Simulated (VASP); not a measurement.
# A VASP study of NbC (Niobocarbide) (PBEsol + D3(BJ)): structure first, properties next, part 3 of 4

Wanted: the relaxed cell of NbC (Niobocarbide) and its properties. The start is a cell from a database of measured crystal structures.

VASP 6.6.1; PBEsol with D3(BJ); plane waves and PAW (Nb_sv, C).

Still holding for the runs below: This run has no spin polarisation. Its electron count is odd, so without a moment it is a metal by construction.

So far. Step 4 (Density, ELF and potential (PBEsol + D3(BJ))): In this run the pressure is -0.06 GPa, small enough to go on. Step 5 (Band structure (PBEsol + D3(BJ))): There is no gap at this level.

### Step 6. Density of states (PBEsol + D3(BJ))

Here the states are counted by energy and projected on the atoms. The mesh is finer than in the run before.

File INCAR:

```
SYSTEM = NbC
PREC = Accurate
ENCUT = 520
EDIFF = 1E-06
NELM = 100
ISMEAR = -5
SIGMA = 0.05
LREAL = .FALSE.
ALGO = Normal
GGA = PS
IVDW = 12
NBANDS = 20
LASPH = .TRUE.
LORBIT = 11
LWAVE = .FALSE.
LCHARG = .FALSE.
KPAR = 2
NEDOS = 2001
```

File POSCAR:

```
NbC
1.0
    0.0000000000      2.2081761473      2.2081761473
    2.2081761473      0.0000000000      2.2081761473
    2.2081761473      2.2081761473      0.0000000000
Nb C
1 1
Direct
    0.0000000000      0.0000000000      0.0000000000
    0.5000000000      0.5000000000      0.5000000000
```

File KPOINTS:

```
Automatic mesh
0
Gamma
13 13 13
0 0 0
```

The projector-augmented-wave data sets are Nb_sv and C (PBE family, release 64).

Run with:

```console
$ mpirun -np 2 vasp_std
```

Output:

```text
[... set-up lines as in an earlier step ...]
 entering main loop
       N       E                     dE             d eps       ncg     rms          rms(c)
DAV:   1     0.140302135906E+03    0.14030E+03   -0.84398E+03  3360   0.862E+02
DAV:   2    -0.198189121697E+02   -0.16012E+03   -0.15069E+03  3520   0.313E+02
DAV:   3    -0.252458140806E+02   -0.54269E+01   -0.53219E+01  5008   0.567E+01
DAV:   4    -0.254211450012E+02   -0.17533E+00   -0.17462E+00  4656   0.822E+00
DAV:   5    -0.254245673700E+02   -0.34224E-02   -0.34208E-02  4660   0.114E+00    0.135E+01
DAV:   6    -0.219355267336E+02    0.34890E+01   -0.45099E+00  5332   0.225E+01    0.370E+00
DAV:   7    -0.218622763555E+02    0.73250E-01   -0.49154E-01  4360   0.541E+00    0.263E+00
DAV:   8    -0.218572815920E+02    0.49948E-02   -0.10935E-01  5208   0.288E+00    0.154E+00
DAV:   9    -0.218475238820E+02    0.97577E-02   -0.13181E-02  4600   0.105E+00    0.249E-01
DAV:  10    -0.218474735141E+02    0.50368E-04   -0.94006E-04  4424   0.268E-01    0.823E-02
DAV:  11    -0.218474471338E+02    0.26380E-04   -0.53682E-05  4800   0.630E-02    0.117E-02
DAV:  12    -0.218474474803E+02   -0.34647E-06   -0.21210E-06  4012   0.129E-02
   1 F= -.22804578E+02 E0= -.22804578E+02  d E =0.000000E+00
 -----------------------------------------------------------------------------
|                                                                             |
|           W    W    AA    RRRRR   N    N  II  N    N   GGGG   !!!           |
|           W    W   A  A   R    R  NN   N  II  NN   N  G    G  !!!           |
|           W    W  A    A  R    R  N N  N  II  N N  N  G       !!!           |
|           W WW W  AAAAAA  RRRRR   N  N N  II  N  N N  G  GGG   !            |
|           WW  WW  A    A  R   R   N   NN  II  N   NN  G    G                |
|           W    W  A    A  R    R  N    N  II  N    N   GGGG   !!!           |
|                                                                             |
|     Tetrahedron method does not include variations of the Fermi             |
|     occupations, so forces and stress will be inaccurate. We suggest        |
|     using a different smearing scheme ISMEAR = 1 or 2 for metals in         |
|     relaxations.                                                            |
|                                                                             |
 -----------------------------------------------------------------------------
```

Elapsed: 6.6 s, on 2 MPI ranks of Intel Xeon 6975P-C (Granite Rapids), shared host; peak memory 0.32 GiB; 12 s of CPU time.

OUTCAR, selected parts (step 6):

```text
   k-points           NKPTS =     84   k-points in BZ     NKDIM =     84   number of bands    NBANDS=     20

   NELECT =      17.0000    total number of electrons

 E-fermi :  13.0361

 k-point     1 :       0.0000    0.0000    0.0000
  band No.  band energies     occupation
    ...
      7      11.5997      2.00000
      8      11.5997      2.00000
      9      12.7635      2.00000
     10      12.7635      1.89406
     11      12.7635      1.66806
     12      13.3756      0.00000
     13      13.3756      0.00000
     14      21.0407      0.00000
     15      22.9063      0.00000
     16      35.8803      0.00000
    ...

 Edisp (eV)   -0.95713

  Total      -0.01437    -0.01437    -0.01437     0.00000    -0.00000     0.00000
  in kB      -1.06913    -1.06913    -1.06913     0.00000    -0.00000     0.00000
  external pressure =       -1.07 kB  Pullay stress =        0.00 kB

  FREE ENERGIE OF THE ION-ELECTRON SYSTEM (eV)
  ---------------------------------------------------
  free  energy   TOTEN  =       -22.8045777584 eV

  energy  without entropy=      -22.8045777584  energy(sigma->0) =      -22.80457776

[... 7 parts as in an earlier step ...]

[... 10 further parts left out ...]
```

With tetrahedra the forces and stress of a metal are not exact derivatives of the energy.

This step gave:

```yaml
irreducible_k_points: 84
free_energy_toten: -22.80 eV
fermi_energy: 13.04 eV
pressure: -0.1069 GPa
dos_at_the_fermi_level: 0.7051 states/eV/cell
```

The density of states has structure finer than the step of the table below, so its rows give means over 1 eV, whole bins alone (the curve runs from -12.0 to 7.95 eV). Peaks (eV: height): total -4.6: 4.73, 2.1: 2.12, 3.4: 5.56, 6.9: 1.49; Nb d -4.5: 1.43, 2.1: 1.57, 3.4: 4.13; C p -4.6: 0.983, 3.4: 0.577; Nb p -10.9: 0.0653, -4.6: 0.280, 6.9: 0.0523; C s -11.3: 0.558, 7.1: 0.144.

States under -12.0 eV and over 7.9 eV are left out. Table of density of states by energy, zero at the Fermi level; means over each step; values in states/eV/cell:

```csv
energy (eV),total,Nb d,C p,Nb p,C s,Nb s
-11,1.05,0.104,0.00499,0.0525,0.445,0.0213
-10,0.142,0.00684,8.9e-4,0.0109,0.0626,0.00182
-9,0,0,0,0,0,0
-8,0.0231,0.00458,0.00411,2.0e-4,3.3e-4,0.00231
-7,0.401,0.0861,0.0769,0.00652,0.00585,0.0332
-6,0.897,0.207,0.191,0.0247,0.0107,0.0538
-5,2.06,0.660,0.462,0.0808,0.0121,0.0173
-4,1.89,0.619,0.425,0.0790,0.00643,0.00488
-3,0.549,0.186,0.141,0.0144,0.00210,0.00162
-2,0.272,0.0893,0.0704,0.00905,6.3e-4,4.6e-4
-1,0.570,0.243,0.108,0.0131,0.00320,0.00314
0,0.711,0.387,0.0938,0.00716,0.00504,0.00553
1,1.01,0.626,0.108,0.00542,0.00892,0.00728
2,1.58,1.13,0.129,0.00560,0.0121,0.0104
3,1.94,1.32,0.243,0.00990,0.00850,0.0343
4,0.834,0.544,0.115,0.00986,0.0102,0.0132
5,0.588,0.324,0.0872,0.0113,0.0233,0.0210
6,0.692,0.372,0.0893,0.0156,0.0470,0.0234
7,1.18,0.597,0.119,0.0363,0.119,0.0234
```

The finer mesh and the other smearing move the Fermi level by +0.07 eV from the 9×9×9 run, one measure of the sampling error in the zero of the bands above. Of the states within 0.3 eV of the Fermi level, the largest shares in the PAW spheres are Nb d 55 % and C p 13 %. The rest lies in smaller channels or between the spheres.

### Step 7. Zone-centre phonons (PBEsol + D3(BJ))

Zone-centre modes test whether the atoms sit at a minimum within this cell. IBRION = 6 takes the force constants from differences of forces between displaced cells, so the forces must be tight.

File INCAR:

```
SYSTEM = NbC
PREC = Accurate
ENCUT = 520
EDIFF = 1E-08
NELM = 100
ISMEAR = 1
SIGMA = 0.2
LREAL = .FALSE.
ALGO = Normal
GGA = PS
IVDW = 12
NBANDS = 14
LASPH = .TRUE.
LORBIT = 11
LWAVE = .FALSE.
LCHARG = .FALSE.
KPAR = 2
IBRION = 6
NFREE = 2
POTIM = 0.015
ISIF = 2
NSW = 1
```

POSCAR is that of step 6.

File KPOINTS:

```
Automatic mesh
0
Gamma
15 15 15
0 0 0
```

Run with:

```console
$ mpirun -np 2 vasp_std
```

Output:

```text
[... set-up lines as in an earlier step ...]
 entering main loop
       N       E                     dE             d eps       ncg     rms          rms(c)
DAV:   1     0.140365976929E+03    0.14037E+03   -0.90048E+03  3368   0.122E+03
DAV:   2    -0.181785330130E+02   -0.15854E+03   -0.15053E+03  4008   0.430E+02
DAV:   3    -0.249987988171E+02   -0.68203E+01   -0.66288E+01  4808   0.760E+01
DAV:   4    -0.254148573003E+02   -0.41606E+00   -0.41551E+00  4934   0.182E+01
DAV:   5    -0.254225804079E+02   -0.77231E-02   -0.77205E-02  4972   0.212E+00    0.135E+01
DAV:   6    -0.219396455039E+02    0.34829E+01   -0.90787E+00  5154   0.322E+01    0.370E+00
DAV:   7    -0.218559739435E+02    0.83672E-01   -0.47830E-01  4228   0.755E+00    0.258E+00
DAV:   8    -0.218521542642E+02    0.38197E-02   -0.15683E-01  4752   0.366E+00    0.124E+00
DAV:   9    -0.218437756570E+02    0.83786E-02   -0.34857E-02  3952   0.149E+00    0.343E-01
DAV:  10    -0.218440436913E+02   -0.26803E-03   -0.23915E-03  4870   0.545E-01    0.633E-02
DAV:  11    -0.218440146043E+02    0.29087E-04   -0.13038E-04  4598   0.114E-01    0.166E-02
DAV:  12    -0.218440123105E+02    0.22938E-05   -0.55512E-06  4844   0.316E-02    0.352E-03
DAV:  13    -0.218440121664E+02    0.14416E-06   -0.24686E-07  4406   0.463E-03    0.157E-03
DAV:  14    -0.218440121206E+02    0.45741E-07   -0.86442E-08  5268   0.348E-03    0.255E-04
DAV:  15    -0.218440121217E+02   -0.10923E-08   -0.22288E-09  2502   0.442E-04
   1 F= -.22801142E+02 E0= -.22800339E+02  d E =-.241030E-02
 Found     2 degrees of freedom:
 Finite differences POTIM= 0.01500 DOF=   2
 bond charge predicted
       N       E                     dE             d eps       ncg     rms          rms(c)
DAV:   1    -0.218381174159E+02    0.58947E-02   -0.58969E-01  8534   0.110E+01    0.138E-01
DAV:   2    -0.218425747595E+02   -0.44573E-02   -0.47616E-02  9690   0.228E+00    0.786E-02
DAV:   3    -0.218426068875E+02   -0.32128E-04   -0.68886E-04 12232   0.261E-01    0.436E-02
DAV:   4    -0.218425978065E+02    0.90810E-05   -0.37333E-05 14144   0.986E-02    0.941E-03
DAV:   5    -0.218425981304E+02   -0.32392E-06   -0.37770E-06  9936   0.173E-02    0.518E-03
DAV:   6    -0.218425980094E+02    0.12104E-06   -0.80983E-07 12656   0.161E-02    0.111E-03
DAV:   7    -0.218425980113E+02   -0.19077E-08   -0.54499E-08  9792   0.286E-03
   2 F= -.22799728E+02 E0= -.22798925E+02  d E =-.241043E-02
[...]
3 F= -.22799728E+02 E0= -.22798925E+02  d E =-.241045E-02
[...]
4 F= -.22799728E+02 E0= -.22798925E+02  d E =-.241043E-02
 Finite differences progress:
  Degree of freedom:   2/  2
  Displacement:        1/  2
  Total:               3/  4
 bond charge predicted
       N       E                     dE             d eps       ncg     rms          rms(c)
DAV:   1    -0.218438876598E+02   -0.12897E-02   -0.15054E+00  8064   0.757E+00    0.208E-01
DAV:   2    -0.218430040449E+02    0.88361E-03   -0.90526E-03 11742   0.796E-01    0.104E-01
DAV:   3    -0.218425864694E+02    0.41758E-03   -0.12841E-03  9122   0.291E-01    0.209E-02
DAV:   4    -0.218425980713E+02   -0.11602E-04   -0.13549E-04 10902   0.959E-02    0.163E-02
DAV:   5    -0.218425980700E+02    0.12164E-08   -0.48546E-06 11850   0.264E-02    0.368E-03
DAV:   6    -0.218425979982E+02    0.71878E-07   -0.51443E-07 11134   0.695E-03    0.153E-03
DAV:   7    -0.218425979844E+02    0.13720E-07   -0.43428E-08  9622   0.262E-03    0.868E-04
DAV:   8    -0.218425979792E+02    0.52989E-08   -0.51419E-09  5946   0.136E-03
   5 F= -.22799728E+02 E0= -.22798925E+02  d E =-.241043E-02
 Finite differences progress:
  Degree of freedom:   2/  2
  Displacement:        2/  2
  Total:               4/  4
```

The job ended after 43 s (2 MPI ranks; peak memory 0.52 GiB; 79 s of CPU time).

Parts of OUTCAR (step 7):

```text
   k-points           NKPTS =    120   k-points in BZ     NKDIM =    120   number of bands    NBANDS=     14

   NELECT =      17.0000    total number of electrons

 Edisp (eV)   -0.95713

 E-fermi :  13.0144

 k-point     1 :       0.0000    0.0000    0.0000
  band No.  band energies     occupation
    ...
      7      11.5915      2.00000
      8      11.6010      2.00000
      9      12.7285      2.06131
     10      12.7716      2.07088
     11      12.7716      2.07088
     12      13.3771     -0.02784
     13      13.4119     -0.01663
     14      21.0383      0.00000

 Edisp (eV)   -0.95713

  Total       0.00940    -0.00348    -0.00348     0.00000    -0.00000     0.00000
  in kB       0.69916    -0.25900    -0.25900     0.00000    -0.00000     0.00000
  external pressure =        0.06 kB  Pullay stress =        0.00 kB

 POSITION                                       TOTAL-FORCE (eV/Angst)
 -----------------------------------------------------------------------------------
      0.00000      0.00000      0.00000        -0.188426      0.000000      0.000000
      2.19318      2.20818      2.20818         0.188426      0.000000      0.000000
 -----------------------------------------------------------------------------------
    total drift:                                0.000149     -0.000000     -0.000000

  FREE ENERGIE OF THE ION-ELECTRON SYSTEM (eV)
  ---------------------------------------------------
  free  energy   TOTEN  =       -22.7997279889 eV

  energy  without entropy=      -22.7973175556  energy(sigma->0) =      -22.79892451

 Eigenvectors and eigenvalues of the dynamical matrix
 ----------------------------------------------------

   1 f  =   16.989036 THz   106.745261 2PiTHz  566.693238 cm-1    70.260975 meV
             X         Y         Z           dx          dy          dz
      0.000000  0.000000  0.000000     0.000000    0.338383    0.000000
      2.208176  2.208176  2.208176     0.000000   -0.941009    0.000000

   2 f  =   16.989036 THz   106.745261 2PiTHz  566.693238 cm-1    70.260975 meV
             X         Y         Z           dx          dy          dz
      0.000000  0.000000  0.000000    -0.338383    0.000000    0.000000
      2.208176  2.208176  2.208176     0.941009    0.000000    0.000000

   3 f  =   16.989036 THz   106.745261 2PiTHz  566.693238 cm-1    70.260975 meV
             X         Y         Z           dx          dy          dz
      0.000000  0.000000  0.000000     0.000000    0.000000   -0.338383
      2.208176  2.208176  2.208176     0.000000    0.000000    0.941009

   4 f/i=    0.000698 THz     0.004386 2PiTHz    0.023284 cm-1     0.002887 meV
             X         Y         Z           dx          dy          dz
      0.000000  0.000000  0.000000     0.941009    0.000000    0.000000
      2.208176  2.208176  2.208176     0.338383    0.000000    0.000000

   5 f/i=    0.000698 THz     0.004386 2PiTHz    0.023284 cm-1     0.002887 meV
             X         Y         Z           dx          dy          dz
      0.000000  0.000000  0.000000     0.000000    0.000000    0.941009
      2.208176  2.208176  2.208176     0.000000    0.000000    0.338383

   6 f/i=    0.000698 THz     0.004386 2PiTHz    0.023284 cm-1     0.002887 meV
             X         Y         Z           dx          dy          dz
      0.000000  0.000000  0.000000     0.000000   -0.941009    0.000000
      2.208176  2.208176  2.208176     0.000000   -0.338383    0.000000

 ELASTIC MODULI CONTR FROM IONIC RELAXATION (kBar)
 Direction    XX          YY          ZZ          XY          YZ          ZX
 --------------------------------------------------------------------------------
 XX           0.0000      0.0000      0.0000      0.0000      0.0000      0.0000
 YY           0.0000      0.0000      0.0000      0.0000      0.0000      0.0000
 ZZ           0.0000      0.0000      0.0000      0.0000      0.0000      0.0000
 XY           0.0000      0.0000      0.0000      0.0000      0.0000      0.0000
 YZ           0.0000      0.0000      0.0000      0.0000      0.0000      0.0000
 ZX           0.0000      0.0000      0.0000      0.0000      0.0000      0.0000
 --------------------------------------------------------------------------------

[... 6 parts as in an earlier step ...]

[... 10 further parts left out ...]
```

CONTCAR:

```
NbC
   1.00000000000000
     0.0000000000000000    2.2081761473000001    2.2081761473000001
     2.2081761473000001    0.0000000000000000    2.2081761473000001
     2.2081761473000001    2.2081761473000001    0.0000000000000000
  Nb              C
     1     1
Direct
     0.0000000000000000    0.0000000000000000    0.0000000000000000
     0.5033964681708796    0.4966035318291204    0.4966035318291204
```

The last energy, forces, stress and levels in OUTCAR belong to the last displaced cell, not to the cell of POSCAR.

This step gave:

- bands: 14
- irreducible k-points: 120
- pressure of the cell: -0.02741 GPa
- largest force of the cell: 0 eV/Å

Modes at Γ, with each element's share of the kinetic energy:

```csv
mode,frequency (cm⁻¹),symmetry,Nb %,C %
1,0.0,acoustic,89,11
2,0.0,acoustic,89,11
3,0.0,acoustic,89,11
4,566.7,T1u,11,89
5,566.7,T1u,11,89
6,566.7,T1u,11,89
```

Displacements in mode 4 (566.7 cm⁻¹), the largest set to 1:
```
Nb1  0.00  0.00 -0.13
C2   0.00  0.00  1.00
```

The three acoustic modes come out at zero, and all others are real. By the characters of their eigenvectors the optical modes sort into (cm⁻¹) infrared active: T1u 567.

### Step 8. Volume scan with PBEsol + D3(BJ)

An equation of state needs energies on both sides of the minimum, all on one mesh and cutoff.

File INCAR:

```
SYSTEM = NbC
PREC = Accurate
ENCUT = 520
EDIFF = 1E-06
NELM = 100
ISMEAR = 0
SIGMA = 0.05
LREAL = .FALSE.
ALGO = Normal
GGA = PS
IVDW = 12
NBANDS = 14
LASPH = .TRUE.
LORBIT = 11
LWAVE = .FALSE.
LCHARG = .FALSE.
KPAR = 2
ISIF = 2
```

File POSCAR:

```
NbC
1.0
    0.0000000000      2.1630986795      2.1630986795
    2.1630986795      0.0000000000      2.1630986795
    2.1630986795      2.1630986795      0.0000000000
Nb C
1 1
Direct
    0.0000000000      0.0000000000      0.0000000000
    0.5000000000      0.5000000000      0.5000000000
```

File KPOINTS:

```
Automatic mesh
0
Gamma
9 9 9
0 0 0
```

Run with:

```console
$ mpirun -np 2 vasp_std
```

Output:

```text
[... set-up lines as in an earlier step ...]
 entering main loop
       N       E                     dE             d eps       ncg     rms          rms(c)
DAV:   1     0.150411612524E+03    0.15041E+03   -0.91327E+03   980   0.123E+03
DAV:   2    -0.169681188333E+02   -0.16738E+03   -0.15839E+03  1118   0.435E+02
DAV:   3    -0.247332070147E+02   -0.77651E+01   -0.75331E+01  1384   0.822E+01
DAV:   4    -0.252292851473E+02   -0.49608E+00   -0.49564E+00  1412   0.195E+01
DAV:   5    -0.252405920020E+02   -0.11307E-01   -0.11303E-01  1434   0.245E+00    0.145E+01
DAV:   6    -0.217395848332E+02    0.35010E+01   -0.84463E+00  1488   0.323E+01    0.402E+00
DAV:   7    -0.216872002952E+02    0.52385E-01   -0.43042E-01  1174   0.714E+00    0.291E+00
DAV:   8    -0.216872130944E+02   -0.12799E-04   -0.13055E-01  1456   0.330E+00    0.123E+00
DAV:   9    -0.216807737680E+02    0.64393E-02   -0.23889E-02  1100   0.123E+00    0.321E-01
DAV:  10    -0.216810758905E+02   -0.30212E-03   -0.25728E-03  1434   0.610E-01    0.523E-02
DAV:  11    -0.216810443911E+02    0.31499E-04   -0.13501E-04  1300   0.162E-01    0.112E-02
DAV:  12    -0.216810426868E+02    0.17043E-05   -0.60575E-06  1346   0.237E-02    0.444E-03
DAV:  13    -0.216810425993E+02    0.87525E-07   -0.28465E-07   798   0.697E-03
   1 F= -.22700219E+02 E0= -.22698707E+02  d E =-.302249E-02
```

Run time: 3.2 s. Hardware: 2 MPI ranks; peak memory 0.28 GiB; 5.1 s of CPU time.

OUTCAR, selected parts (step 8):

```text
   ENCUT  =  520.0 eV  38.22 Ry    6.18 a.u.   5.69  5.69  5.69*2*pi/ulx,y,z

   NELECT =      17.0000    total number of electrons

 E-fermi :  13.9128

 k-point     1 :       0.0000    0.0000    0.0000
  band No.  band energies     occupation
    ...
      7      12.4418      2.00000
      8      12.4418      2.00000
      9      13.6421      2.00000
     10      13.6421      2.00000
     11      13.6421      2.00000
     12      14.3934      0.00000
     13      14.3934      0.00000
     14      22.7464      0.00000

 Edisp (eV)   -1.01918

  Total       2.97400     2.97400     2.97400     0.00000     0.00000    -0.00000
  in kB     235.39269   235.39269   235.39269     0.00000     0.00000    -0.00000
  external pressure =      235.39 kB  Pullay stress =        0.00 kB

 POSITION                                       TOTAL-FORCE (eV/Angst)
 -----------------------------------------------------------------------------------
      0.00000      0.00000      0.00000         0.000000     -0.000000      0.000000
      2.16310      2.16310      2.16310        -0.000000      0.000000      0.000000
 -----------------------------------------------------------------------------------
    total drift:                                0.000000     -0.000000     -0.000000

  FREE ENERGIE OF THE ION-ELECTRON SYSTEM (eV)
  ---------------------------------------------------
  free  energy   TOTEN  =       -22.7002186852 eV

  energy  without entropy=      -22.6971961951  energy(sigma->0) =      -22.69870744

[... 4 parts as in an earlier step ...]

[... 12 further parts left out ...]
```

The scan keeps the cell's shape and the fractional positions fixed.

Numbers from this step:

```
SCF cycles              : 13
irreducible k-points    : 35
free energy (TOTEN)     : -22.70 eV
energy at zero smearing : -22.70 eV
Fermi energy            : 13.91 eV
pressure                : 23.54 GPa
```

The pressure here is 23.54 GPa.

(Part 3 of 4 ends here.)

[Lines on the potential files, build, host, timing and source positions are cut from VASP's logs without a mark.]

[Logs are printed without paths, hosts, clocks, repeated set-up lines and the standing remarks that a program may print on its own settings, such as how far it seeks lower states.]

[Hosts, paths, dates, database ids (printed as entryN), source tags and the programs' standing remarks are cut or masked in the printed files.]

[A measured line is paired with the nearest computed mode of its activity, which favours agreement.]

[In band tables of VASP the shares of atoms and orbitals are scaled to a sum of 1 inside the atoms' spheres.]
